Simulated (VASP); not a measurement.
# Shielding tensors and field gradients of CaCl2 (Hydrophilite), part 3 of 3

Wanted: the shieldings and field gradients at the nuclei of CaCl2 (Hydrophilite). The cell has space group Pnnm. The start is a cell from a database of measured crystal structures.

VASP 6.6.1, plane waves and PAW; the level of theory is named at each step.

So far. Step 2 (Ground state): The cell has a gap of 5.12 eV on this mesh and a pressure of -2.6 GPa, which holds the misfit of the given cell and coordinates with this functional, and any error of cutoff, mesh and data sets. Forces of up to 0.21 eV/Å remain in these settings, with PBE data sets under LDA.

The database entry behind the starting cell differs from later determinations by our own check (axes up to 0.7 % off later determinations), so it need not match the best structure at ambient conditions.

## 3. Shielding tensors (continued)

Level of this step: chemical shifts by linear response (GIPAW), LDA; plane waves and PAW (Ca_sv, Cl) (VASP).

From OUTCAR (step 3):

```text
 Found     36 irreducible k-points:

   k-points           NKPTS =     36   k-points in BZ     NKDIM =     36   number of bands    NBANDS=     30

   dimension x,y,z NGX =    40 NGY =   42 NGZ =   28
   dimension x,y,z NGXF=    80 NGYF=   84 NGZF=   56

   ENCUT  =  380.0 eV  27.93 Ry    5.28 a.u.   9.92 10.22  6.68*2*pi/ulx,y,z

   NELECT =      48.0000    total number of electrons

  Total       -2.5123196     -2.2545394     -3.5323466      0.0000000      0.0000000      0.0000000
  in kB      -23.8858452    -21.4350032    -33.5837390      0.0000000      0.0000000      0.0000000
  external PRESSURE =     -26.3015291 kB  Pullay stress =       0.0000000 kB

  energy-cutoff  :      380.00
  volume of cell :      168.52
      direct lattice vectors                 reciprocal lattice vectors
     6.240000000  0.000000000  0.000000000     0.160256410  0.000000000  0.000000000
     0.000000000  6.430000000  0.000000000     0.000000000  0.155520995  0.000000000
     0.000000000  0.000000000  4.200000000     0.000000000  0.000000000  0.238095238

 POSITION                                       TOTAL-FORCE (eV/Angst)
 -----------------------------------------------------------------------------------
      3.12000      3.21500      2.10000         0.000000     -0.000000      0.000000
      0.00000      0.00000      0.00000         0.000000     -0.000000      0.000000
      1.40400      5.30475      2.10000        -0.170711      0.128404      0.000000
      4.83600      1.12525      2.10000         0.170711     -0.128404     -0.000000
      4.52400      4.34025      0.00000        -0.170711     -0.128404      0.000000
      1.71600      2.08975      0.00000         0.170711      0.128404     -0.000000
 -----------------------------------------------------------------------------------
    total drift:                                0.000000     -0.000000     -0.000000

 Electric field gradients after diagonalization (V/A^2)
 (convention: |V_zz| > |V_xx| > |V_yy|)
----------------------------------------------------------------------
 ion       V_xx      V_yy      V_zz     asymmetry (V_yy - V_xx)/ V_zz
----------------------------------------------------------------------
   1      -8.174    -2.785    10.959       0.492
   2      -8.174    -2.785    10.959       0.492
   3      36.016    15.265   -51.281       0.405
   4      36.016    15.265   -51.281       0.405
   5      36.016    15.265   -51.281       0.405
   6      36.016    15.265   -51.281       0.405
----------------------------------------------------------------------

  ORBITAL MAGNETIC SUSCEPTIBILITY, excluding core contribution
 -------------------------------------------------------------
  Approximate magnetic susceptibility, pGv (10^-6 cm^3/mole)
     1       -104.050831          0.000000          0.000000
     2          0.000000       -103.867347          0.000000
     3          0.000000          0.000000       -102.586822
 -------------------------------------------------------------
  Approximate magnetic susceptibility, vGv (10^-6 cm^3/mole)
     1        -87.274631          0.000000          0.000000
     2         -0.000000        -86.836638          0.000000
     3          0.000000          0.000000        -85.300712

  CSA tensor (J. Mason, Solid State Nucl. Magn. Reson. 2, 285 (1993))
  for chemical shielding  (including the isotropic core contribution)

  BDIR labels direction of applied magnetic field (i.e. B0)
  For BDIR==1, B0 along x-axis, etc.
  Induced field listed along cartesian directions for each BDIR
 ------------------------------------------------------------------------------------------
                 EXCLUDING G=0 CONTRIBUTION              INCLUDING G=0 CONTRIBUTION
 ------------------------------------------------------------------------------------------
  ion  BDIR            X           Y           Z                X           Y           Z
          (   iso_shield        span        skew ) (   iso_shield        span        skew )
 ------------------------------------------------------------------------------------------
    1     1     980.2266    -30.9489      0.0000         989.4176    -30.9489      0.0000
          2     -28.5544    988.5352      0.0000         -28.5544    997.7111      0.0000
          3       0.0000      0.0000    990.0425           0.0000      0.0000    999.1126
          (     986.2681     60.0806     -0.1885 ) (     995.4138     60.0785     -0.1847 )

    2     1     980.2266     30.9489      0.0000         989.4176     30.9489      0.0000
          2      28.5544    988.5352      0.0000          28.5544    997.7111      0.0000
          3       0.0000      0.0000    990.0425           0.0000      0.0000    999.1126
          (     986.2681     60.0806     -0.1885 ) (     995.4138     60.0785     -0.1847 )

    3     1     697.5701   -109.2560     -0.0000         706.7611   -109.2560     -0.0000
          2    -108.3864    700.3183      0.0000        -108.3864    709.4942      0.0000
          3      -0.0000     -0.0000    686.0220          -0.0000     -0.0000    695.0922
          (     694.6368    217.6598      0.1187 ) (     703.7825    217.6596      0.1198 )

    4     1     697.5701   -109.2560     -0.0000         706.7611   -109.2560     -0.0000
          2    -108.3864    700.3183      0.0000        -108.3864    709.4942      0.0000
          3      -0.0000     -0.0000    686.0220          -0.0000     -0.0000    695.0922
          (     694.6368    217.6598      0.1187 ) (     703.7825    217.6596      0.1198 )

    5     1     697.5701    109.2560     -0.0000         706.7611    109.2560     -0.0000
          2     108.3864    700.3183     -0.0000         108.3864    709.4942     -0.0000
          3       0.0000      0.0000    686.0220           0.0000      0.0000    695.0922
          (     694.6368    217.6598      0.1187 ) (     703.7825    217.6596      0.1198 )

    6     1     697.5701    109.2560     -0.0000         706.7611    109.2560     -0.0000
          2     108.3864    700.3183     -0.0000         108.3864    709.4942     -0.0000
          3       0.0000      0.0000    686.0220           0.0000      0.0000    695.0922
          (     694.6368    217.6598      0.1187 ) (     703.7825    217.6596      0.1198 )
 ------------------------------------------------------------------------------------------

[... 4 parts as in an earlier step ...]

[... 2 further parts left out ...]
```

The atoms bear forces, and field gradients depend strongly on their positions.

This step gave:

```yaml
free_energy_toten: -27.93 eV
fermi_energy: -0.5486 eV
pressure: -2.630 GPa
gap_on_the_k_mesh: 5.123 eV
least_direct_gap_on_the_k_mesh: 5.123 eV
```

Valence and core; the G = 0 term is that of a spherical sample. NMR shielding, by row:

```csv
atom,isotropic shielding (ppm),span (ppm),skew,isotropic shielding without the G = 0 term (ppm)
Ca1,995.4,60.08,-0.1847,986.3
Ca2,995.4,60.08,-0.1847,986.3
Cl3,703.8,217.7,0.1198,694.6
Cl4,703.8,217.7,0.1198,694.6
Cl5,703.8,217.7,0.1198,694.6
Cl6,703.8,217.7,0.1198,694.6
```

Ordered as |Vzz| ≥ |Vxx| ≥ |Vyy|, the program's way. Electric field gradients, by row:

```
atom  Vxx (V/Å²)  Vyy (V/Å²)  Vzz (V/Å²)  asymmetry
 Ca1      -8.174      -2.785       10.96      0.492
 Ca2      -8.174      -2.785       10.96      0.492
 Cl3       36.02       15.27      -51.28      0.405
 Cl4       36.02       15.27      -51.28      0.405
 Cl5       36.02       15.27      -51.28      0.405
 Cl6       36.02       15.27      -51.28      0.405
```

## 4. Summary of results

```json
{"Ca, isotropic shielding": "995.4 ppm", "Cl, isotropic shielding": "703.8 ppm"}
```

What this shows: At LDA the isotropic shieldings are Ca 995.4 ppm; Cl 703.8 ppm. The widest tensor is that of Cl3, with a span (largest less smallest principal value) of 218 ppm. The largest field gradient is Vzz = -51.3 V/Å² at Cl3. Shifts were not obtained, since a shift is the shielding of a reference compound, computed alike, less these values. The G = 0 term is the part set by the sample's shape, taken here for a sphere. Semilocal functionals put the empty Ca 3d states too low, a known bias of shieldings near Ca. No finer mesh was run, so convergence in it isn't shown. VASP's guide advises NLSPLINE for shieldings, which this input doesn't set; the effect wasn't tested. The cell has space group Pnnm. The atoms weren't relaxed and carry forces of up to 0.21 eV/Å at LDA in the first shielding run, so the numbers belong to the given coordinates, and a relaxation would change them.

Run times and hardware (VASP, LDA, CaCl2, 6 atoms), all on 4 MPI ranks of AMD EPYC 9R45 (Zen 5), shared host:

| run | k-mesh | cutoff | wall time |
| --- | --- | --- | --- |
| SCF | 3×3×5 | 400 eV | 6.2 s |
| NMR shieldings and field gradients | 4×4×6 | 380 eV | 7.1 min |

[Lines on the potential files, build, host, timing and source positions are cut from VASP's logs without a mark.]

[Logs are printed without paths, hosts, clocks, repeated set-up lines and the standing remarks that a program may print on its own settings, such as how far it seeks lower states.]

[Hosts, paths, dates, database ids (printed as entryN), source tags and the programs' standing remarks are cut or masked in the printed files.]
